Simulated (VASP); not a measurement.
# Li2Pd (P6/mmm) in VASP: notebook

The runs below take Li2Pd through single point, with r2SCAN.

Program: VASP 6.6.1. These are calculated values, not measurements. Logs are shortened: lines on timing, memory, paths and dates and some standing lists are left out, and cuts for length are marked.

## Step 1: The structure

It takes space group P6/mmm (No. 191, hexagonal). The conventional cell has a = 4.227 Å, b = 4.227 Å, c = 2.677 Å, α = 90.00°, β = 90.00°, γ = 120.00°. Li (site symmetry -6m2) is surrounded by 5 Li at 2.44 to 2.68 Å and 6 Pd at 2.78 Å. Pd (site symmetry 6/mmm) is surrounded by 2 Pd at 2.68 Å and 12 Li at 2.78 Å.

## Step 2: Single point, r2SCAN

Contents of POSCAR:

```
Li2Pd
1.0
    4.2273000847      0.0000000000      0.0000000000
   -2.1136500424      3.6609492628      0.0000000000
    0.0000000000      0.0000000000      2.6772700269
Li Pd
2 1
Direct
    0.3333333333      0.6666666667      0.5000000000
    0.6666666667      0.3333333333      0.5000000000
    0.0000000000      0.0000000000      0.0000000000
```

Contents of INCAR.step1:

```
ALGO = Normal ; EDIFF = 1E-4
ENCUT = 520 ; GGA = PE
ISMEAR = 0 ; LASPH = True
LCHARG = False ; LREAL = False
LWAVE = True ; NBANDS = 15
NELM = 100 ; PREC = Accurate
SIGMA = 0.1
```

Contents of INCAR.step2:

```
ALGO = Normal ; EDIFF = 1E-6
ENCUT = 520 ; ISIF = 2
ISMEAR = 0 ; ISTART = 1
LASPH = True ; LCHARG = True
LELF = True ; LMIXTAU = True
LREAL = False ; LVHAR = True
LWAVE = False ; METAGGA = R2SCAN
NBANDS = 15 ; NELM = 100
PREC = Accurate ; SIGMA = 0.1
```

Contents of KPOINTS:

```
k-points
0
Gamma
  12 12 16
```

Potentials or basis: VASP PAW PBE potentials, release 64 (Li_sv, Pd).

Command:

```
$ cat potpaw_PBE.64/Li_sv/POTCAR potpaw_PBE.64/Pd/POTCAR > POTCAR
$ cp INCAR.step1 INCAR
$ mpirun -np 1 vasp_std > vasp.out
$ cp INCAR.step2 INCAR
$ mpirun -np 1 vasp_std > vasp.out
```

OUTCAR:

```text
EDIFF = 1E-6
   ENCUT = 520
   ISIF = 2
   ISMEAR = 0
   ISTART = 1
   LASPH = True
   LREAL = False
   METAGGA = R2SCAN
   NELM = 100
   PREC = Accurate

 ion  position               nearest neighbor table
   1  0.333  0.667  0.500-   2 2.44   2 2.44   2 2.44   3 2.78   3 2.78   3 2.78   3 2.78   3 2.78
                             3 2.78
   2  0.667  0.333  0.500-   1 2.44   1 2.44   1 2.44   3 2.78   3 2.78   3 2.78   3 2.78   3 2.78
                             3 2.78
   3  0.000  0.000  0.000-   1 2.78   2 2.78   1 2.78   2 2.78   2 2.78   2 2.78   1 2.78   1 2.78
                             2 2.78   2 2.78   1 2.78   1 2.78

  LATTYP: Found a hexagonal cell.
 ALAT       =     4.2273000847
 C/A-ratio  =     0.6333285959

  Lattice vectors:

 A1 = (   4.2273000847,   0.0000000000,   0.0000000000)
 A2 = (  -2.1136500424,   3.6609492628,   0.0000000000)
 A3 = (   0.0000000000,   0.0000000000,   2.6772700269)

Analysis of symmetry for initial positions (statically):
=====================================================================
 Subroutine PRICEL returns:
 Original cell was already a primitive cell.

 Routine SETGRP: Setting up the symmetry group for a
 hexagonal supercell.

 Subroutine GETGRP returns: Found 24 space group operations
 (whereof 24 operations were pure point group operations)
 out of a pool of 24 trial point group operations.

The static configuration has the point symmetry D_6h.

Analysis of symmetry for dynamics (positions and initial velocities):
=====================================================================
 Subroutine PRICEL returns:
 Original cell was already a primitive cell.

 Routine SETGRP: Setting up the symmetry group for a
 hexagonal supercell.

 Subroutine GETGRP returns: Found 24 space group operations
 (whereof 24 operations were pure point group operations)
 out of a pool of 24 trial point group operations.

The dynamic configuration has the point symmetry D_6h.

 Subroutine INISYM returns: Found 24 space group operations
 (whereof 24 operations are pure point group operations),
 and found     1 'primitive' translations

----------------------------------------------------------------------------------------

                                     Primitive cell

  volume of cell :      41.4332

  direct lattice vectors                    reciprocal lattice vectors
     4.227300085  0.000000000  0.000000000     0.236557609  0.136576599  0.000000000
    -2.113650042  3.660949263  0.000000000     0.000000000  0.273153198  0.000000000
     0.000000000  0.000000000  2.677270027     0.000000000  0.000000000  0.373514808

  length of vectors
[... 95 lines left out ...]
   NELECT =      16.0000    total number of electrons
   NUPDOWN=      -1.0000    fix difference up-down
   EMIN   =  10.00;   EMAX   =-10.00  energy-range for DOS
   EFERMI =   0.00;   METHOD = LEGACY
   ISMEAR =     0;   SIGMA  =   0.10  broadening in eV -4-tet -1-fermi 0-gaus
   EFERMI_NEDOS =   21; number of points for ismear=-14 and -15
   IALGO  =     38    algorithm
   IMIX   =      4    mixing-type and parameters
     AMIX     =   0.40;   BMIX     =  1.00
     AMIX_MAG =   1.60;   BMIX_MAG =  1.00
  volume/ion in A,a.u.               =      13.81        93.20
  Fermi-wavevector in a.u.,A,eV,Ry     =   1.192153  2.252842 19.336977  1.421228
  Thomas-Fermi vector in A             =   2.328197
   LORBIT       =      0    0 simple, 1 ext, 2 COOP (PROOUT), +10 PAW based schemes
   METAGGA = R2SCAN    functional components
   LHFCALC =     F    Hartree Fock is set to
   AEXX    =    0.0000 exact exchange contribution
   IVDW    =     0    specifies the selected vdW correction
   LEPSILON=     F    determine dielectric tensor
   LRPA    =     F    only Hartree local field effects (RPA)
 non-spin polarized calculation
 Gauss-broadening in eV      SIGMA  =   0.10
  energy-cutoff  :      520.00
  volume of cell :       41.43
 maximum number of plane-waves:      1142
 NGX is ok and might be reduce to    32
   NGX = 15   NGY = 15   NGZ =  9

 number of electron      15.9999980 magnetization

 Free energy of the ion-electron system (eV)
  ---------------------------------------------------
  ext. energy  EPLUGINS =         0.00000000
  ---------------------------------------------------
  free energy    TOTEN  =       -28.79937627 eV

  energy without entropy =      -28.79688168  energy(sigma->0) =      -28.79812898

 E-fermi :   4.6653     XC(G=0): -10.6028

 val. band max:        4.6350500466   @ k =   0.3333   0.3333   0.3750
 cond. band min:       4.7046305757   @ k =   0.4167  -0.0000   0.1875
 fundamental gap:      0.0695805291
 Fermi energy:         4.6652894159

 k-point     1 :       0.0000    0.0000    0.0000
  band No.  band energies     occupation
      1     -42.9368      2.00000
      2     -42.8438      2.00000
      3      -0.8735      2.00000
      4       0.6754      2.00000
      5       1.4439      2.00000
      6       1.4439      2.00000
      7       3.5004      2.00000
      8       3.5004      2.00000
      9       8.8600      0.00000
     10       8.8601      0.00000
     11      10.6049      0.00000
     12      10.6052      0.00000
     13      14.5137      0.00000
     14      15.6232      0.00000
[... 401 lines left out ...]
      2     -42.8624      2.00000
      3      -0.1308      2.00000
      4       0.9981      2.00000
      5       1.6609      2.00000
      6       2.0115      2.00000
      7       3.2545      2.00000
      8       3.3153      2.00000
      9       4.8112      0.03912
     10       6.2809      0.00000
     11      12.0798      0.00000
     12      15.1795      0.00000
     13      16.5090      0.00000
     14      18.0108      0.00000
     15      19.9589      0.00000

 [... further k-points ...]
[... 5 lines left out ...]
  --------------------------------------------------------------------------------------
  -------------------------------------------------------------------------------------
  Total       -0.0767190     -0.0767190     -0.0637232      0.0000000     -0.0000000     -0.0000000
  in kB       -2.9666389     -2.9666389     -2.4641063      0.0000000     -0.0000000     -0.0000000
  external PRESSURE =      -2.7991280 kB  Pullay stress =       0.0000000 kB

 VOLUME and BASIS-vectors are now :
 -----------------------------------------------------------------------------
  energy-cutoff  :      520.00
  volume of cell :       41.43
      direct lattice vectors                 reciprocal lattice vectors
     4.227300085  0.000000000  0.000000000     0.236557609  0.136576599  0.000000000
    -2.113650042  3.660949263  0.000000000     0.000000000  0.273153198  0.000000000
     0.000000000  0.000000000  2.677270027     0.000000000  0.000000000  0.373514808

 POSITION                                       TOTAL-FORCE (eV/Angst)
 -----------------------------------------------------------------------------------
     -0.00000      2.44063      1.33864        -0.000000      0.000000     -0.000000
      2.11365      1.22032      1.33864         0.000000     -0.000000      0.000000
      0.00000      0.00000      0.00000        -0.000000      0.000000      0.000000
 -----------------------------------------------------------------------------------
    total drift:                                0.000000     -0.000000     -0.000000

  FREE ENERGIE OF THE ION-ELECTRON SYSTEM (eV)
  ---------------------------------------------------
  free  energy   TOTEN  =       -28.7993762722 eV

  energy  without entropy=      -28.7968816816  energy(sigma->0) =      -28.79812898
```

OUTCAR.step1:

```text
EDIFF = 1E-4
   ENCUT = 520
   GGA = PE
   ISMEAR = 0
[... 663 lines left out ...]
     -0.00000      2.44063      1.33864         0.000000      0.000000      0.000000
      2.11365      1.22032      1.33864        -0.000000     -0.000000     -0.000000
      0.00000      0.00000      0.00000         0.000000     -0.000000      0.000000
 -----------------------------------------------------------------------------------
    total drift:                                0.000000     -0.000000     -0.000000

  FREE ENERGIE OF THE ION-ELECTRON SYSTEM (eV)
  ---------------------------------------------------
  free  energy   TOTEN  =       -10.1673532914 eV

  energy  without entropy=      -10.1644476555  energy(sigma->0) =      -10.16590047
```

Run time: 6.3 min. Hardware: 1 thread of AMD EPYC 7R43 (Zen 3), shared host; peak memory 0.2 GiB.

What came out:

| Quantity | Value |
| --- | --- |
| Free energy | -28.7994 eV |
| Band gap on the k mesh | none (metal or under the smearing width) |

Caveat: the cutoff is under 1.25 times the usual one of these potentials, so pressure, stress and relaxed cells hold a basis-set (Pulay) error; the PAW data sets were made with another functional, which shifts forces and pressure a little.

## Step 3: Single point, r2SCAN

POSCAR is that of step 2.

Contents of INCAR.step1:

```
PREC     = Accurate       # precision mode
ENCUT    = 520            # plane-wave cutoff, eV
ISMEAR   = 0              # smearing method
SIGMA    = 0.1            # smearing width, eV
LREAL    = F              # projectors in reciprocal space
LASPH    = T              # aspherical terms in the spheres
NELM     = 100            # most SCF steps
NBANDS   = 15             # bands
GGA      = PE             # functional
ALGO     = Normal         # electronic algorithm
EDIFF    = 1E-4           # SCF threshold, eV
LWAVE    = T              # write WAVECAR
LCHARG   = F              # write CHGCAR
```

Contents of INCAR.step2:

```
PREC     = Accurate       # precision mode
ENCUT    = 520            # plane-wave cutoff, eV
EDIFF    = 1E-7           # SCF threshold, eV
ISMEAR   = 0              # smearing method
SIGMA    = 0.1            # smearing width, eV
LREAL    = F              # projectors in reciprocal space
LASPH    = T              # aspherical terms in the spheres
NELM     = 100            # most SCF steps
ALGO     = Normal         # electronic algorithm
ISIF     = 2              # what is computed and relaxed
LWAVE    = F              # write WAVECAR
LCHARG   = T              # write CHGCAR
METAGGA  = R2SCAN         # meta-GGA
LMIXTAU  = T            
LELF     = T              # ELF
LVHAR    = T            
NBANDS   = 15             # bands
ISTART   = 1
```

Contents of KPOINTS:

```
Automatic mesh
0
Gamma
  12 12 16
```

Potentials or basis: VASP PAW PBE potentials, release 64 (Li_sv, Pd).

Command:

```
$ cat potpaw_PBE.64/Li_sv/POTCAR potpaw_PBE.64/Pd/POTCAR > POTCAR
$ cp INCAR.step1 INCAR
$ mpirun -np 1 vasp_std > vasp.out
$ cp INCAR.step2 INCAR
$ mpirun -np 1 vasp_std > vasp.out
```

OUTCAR:

```text
PREC = Accurate
   ENCUT = 520
   EDIFF = 1E-7
   ISMEAR = 0
   LREAL = F
   LASPH = T
   NELM = 100
   ISIF = 2
   METAGGA = R2SCAN
   ISTART = 1

 ion  position               nearest neighbor table
   1  0.333  0.667  0.500-   2 2.44   2 2.44   2 2.44   3 2.78   3 2.78   3 2.78   3 2.78   3 2.78
                             3 2.78
   2  0.667  0.333  0.500-   1 2.44   1 2.44   1 2.44   3 2.78   3 2.78   3 2.78   3 2.78   3 2.78
                             3 2.78
   3  0.000  0.000  0.000-   1 2.78   2 2.78   1 2.78   2 2.78   2 2.78   2 2.78   1 2.78   1 2.78
                             2 2.78   2 2.78   1 2.78   1 2.78

  LATTYP: Found a hexagonal cell.
 ALAT       =     4.2273000847
 C/A-ratio  =     0.6333285959

  Lattice vectors:

 A1 = (   4.2273000847,   0.0000000000,   0.0000000000)
 A2 = (  -2.1136500424,   3.6609492628,   0.0000000000)
 A3 = (   0.0000000000,   0.0000000000,   2.6772700269)

Analysis of symmetry for initial positions (statically):
=====================================================================
 Subroutine PRICEL returns:
 Original cell was already a primitive cell.

 Routine SETGRP: Setting up the symmetry group for a
[... 181 lines left out ...]
      1     -42.9368      2.00000
      2     -42.8437      2.00000
      3      -0.8735      2.00000
      4       0.6754      2.00000
      5       1.4439      2.00000
      6       1.4439      2.00000
      7       3.5004      2.00000
      8       3.5004      2.00000
      9       8.8600      0.00000
     10       8.8601      0.00000
     11      10.6049      0.00000
     12      10.6052      0.00000
     13      14.5137      0.00000
     14      15.6232      0.00000
[... 401 lines left out ...]
      2     -42.8624      2.00000
      3      -0.1308      2.00000
      4       0.9981      2.00000
      5       1.6609      2.00000
      6       2.0115      2.00000
      7       3.2545      2.00000
      8       3.3153      2.00000
      9       4.8112      0.03912
     10       6.2809      0.00000
     11      12.0798      0.00000
     12      15.1795      0.00000
     13      16.5090      0.00000
     14      18.0108      0.00000
     15      19.9589      0.00000

 [... further k-points ...]
[... 5 lines left out ...]
  --------------------------------------------------------------------------------------
  -------------------------------------------------------------------------------------
  Total       -0.0764920     -0.0764920     -0.0635547      0.0000000     -0.0000000      0.0000000
  in kB       -2.9578617     -2.9578617     -2.4575909      0.0000000     -0.0000000      0.0000000
  external PRESSURE =      -2.7911048 kB  Pullay stress =       0.0000000 kB

 VOLUME and BASIS-vectors are now :
 -----------------------------------------------------------------------------
  energy-cutoff  :      520.00
  volume of cell :       41.43
      direct lattice vectors                 reciprocal lattice vectors
     4.227300085  0.000000000  0.000000000     0.236557609  0.136576599  0.000000000
    -2.113650042  3.660949263  0.000000000     0.000000000  0.273153198  0.000000000
     0.000000000  0.000000000  2.677270027     0.000000000  0.000000000  0.373514808

 POSITION                                       TOTAL-FORCE (eV/Angst)
 -----------------------------------------------------------------------------------
     -0.00000      2.44063      1.33864         0.000000      0.000000     -0.000000
      2.11365      1.22032      1.33864        -0.000000     -0.000000      0.000000
      0.00000      0.00000      0.00000         0.000000      0.000000      0.000000
 -----------------------------------------------------------------------------------
    total drift:                                0.000000     -0.000000     -0.000000

  FREE ENERGIE OF THE ION-ELECTRON SYSTEM (eV)
  ---------------------------------------------------
  free  energy   TOTEN  =       -28.7993790558 eV

  energy  without entropy=      -28.7968845560  energy(sigma->0) =      -28.79813181
```

OUTCAR.step1:

```text
PREC = Accurate
   ENCUT = 520
   ISMEAR = 0
   LREAL = F
[... 663 lines left out ...]
     -0.00000      2.44063      1.33864         0.000000      0.000000      0.000000
      2.11365      1.22032      1.33864        -0.000000     -0.000000     -0.000000
      0.00000      0.00000      0.00000         0.000000     -0.000000      0.000000
 -----------------------------------------------------------------------------------
    total drift:                                0.000000     -0.000000     -0.000000

  FREE ENERGIE OF THE ION-ELECTRON SYSTEM (eV)
  ---------------------------------------------------
  free  energy   TOTEN  =       -10.1673532914 eV

  energy  without entropy=      -10.1644476555  energy(sigma->0) =      -10.16590047
```

It took 9 min on 1 thread of AMD EPYC 7R43 (Zen 3), shared host; peak memory 0.2 GiB.

Results:

```
Free energy            : -28.7994 eV
Band gap on the k mesh : none (metal or under the smearing width)
```

Levels at points of the mesh, in eV from the Fermi level:
| k point | band 4 | band 5 | band 6 | band 7 | band 8 | band 9 | band 10 | band 11 | band 12 | band 13 |
| --- | --- | --- | --- | --- | --- | --- | --- | --- | --- | --- |
| (0.00, 0.00, 0.00) | -3.99 | -3.22 | -3.22 | -1.16 | -1.16 | 4.19 | 4.19 | 5.94 | 5.94 | 9.85 |
| (0.50, 0.00, 0.00) | -3.62 | -2.41 | -2.04 | -1.85 | -1.25 | -1.18 | 0.78 | 7.48 | 12.94 | 13.55 |
| (0.00, 0.00, 0.50) | -3.52 | -3.43 | -2.31 | -2.31 | 0.91 | 1.93 | 7.36 | 7.36 | 8.07 | 11.00 |
| (0.50, 0.00, 0.50) | -3.71 | -2.75 | -1.95 | -1.24 | 0.73 | 1.49 | 4.15 | 7.51 | 7.56 | 7.81 |

Caveat: the cutoff is under 1.25 times the usual one of these potentials, so pressure, stress and relaxed cells hold a basis-set (Pulay) error; the PAW data sets were made with another functional, which shifts forces and pressure a little.

## Step 4: Single point, r2SCAN

This run uses another cell than the first one, of 14.23 Å³/atom, 1.030 times its volume.

Contents of POSCAR:

```
Li2Pd
1.0
    4.2792897011      0.0000000000      0.0000000000
   -2.1396448506      3.7059735913      0.0000000000
    0.0000000000      0.0000000000      2.6909905970
Li Pd
2 1
Direct
    0.3333333333      0.6666666667      0.5000000000
    0.6666666667      0.3333333333      0.5000000000
    0.0000000000      0.0000000000      0.0000000000
```

Contents of INCAR.step1:

```
PREC = Accurate
ENCUT = 520
ISMEAR = 0
SIGMA = 0.1
LREAL = False
LASPH = True
NELM = 100
NBANDS = 15
GGA = PE
ALGO = Normal
EDIFF = 1E-4
LWAVE = True
LCHARG = False
```

Contents of INCAR.step2:

```
PREC = Accurate
ENCUT = 520
EDIFF = 1E-6
ISMEAR = 0
SIGMA = 0.1
LREAL = False
LASPH = True
NELM = 100
ALGO = Normal
ISIF = 2
LWAVE = False
LCHARG = True
METAGGA = R2SCAN
LMIXTAU = True
LELF = True
LVHAR = True
NBANDS = 15
ISTART = 1
```

KPOINTS is that of step 3.

Command:

```
$ cat potpaw_PBE.64/Li_sv/POTCAR potpaw_PBE.64/Pd/POTCAR > POTCAR
$ cp INCAR.step1 INCAR
$ mpirun -np 1 vasp_std > vasp.out
$ cp INCAR.step2 INCAR
$ mpirun -np 1 vasp_std > vasp.out
```

Wall time 9.9 min (1 thread of AMD EPYC 7R43 (Zen 3), shared host); peak memory 0.2 GiB.

It converged, with:

| Item | Value |
| --- | --- |
| Free energy | -28.7940 eV |
| Band gap on the k mesh | none (metal or under the smearing width) |

Levels at points of the mesh, in eV from the Fermi level:
| k point | band 4 | band 5 | band 6 | band 7 | band 8 | band 9 | band 10 | band 11 | band 12 | band 13 |
| --- | --- | --- | --- | --- | --- | --- | --- | --- | --- | --- |
| (0.00, 0.00, 0.00) | -3.88 | -3.12 | -3.12 | -1.12 | -1.12 | 4.10 | 4.10 | 5.79 | 5.79 | 9.59 |
| (0.50, 0.00, 0.00) | -3.52 | -2.35 | -2.00 | -1.84 | -1.19 | -1.13 | 0.78 | 7.21 | 12.67 | 13.34 |
| (0.00, 0.00, 0.50) | -3.41 | -3.29 | -2.23 | -2.23 | 0.91 | 1.90 | 7.30 | 7.30 | 7.94 | 10.77 |
| (0.50, 0.00, 0.50) | -3.59 | -2.64 | -1.89 | -1.21 | 0.79 | 1.53 | 4.08 | 7.31 | 7.46 | 7.69 |

Caveat: the cutoff is under 1.25 times the usual one of these potentials, so pressure, stress and relaxed cells hold a basis-set (Pulay) error; the PAW data sets were made with another functional, which shifts forces and pressure a little.
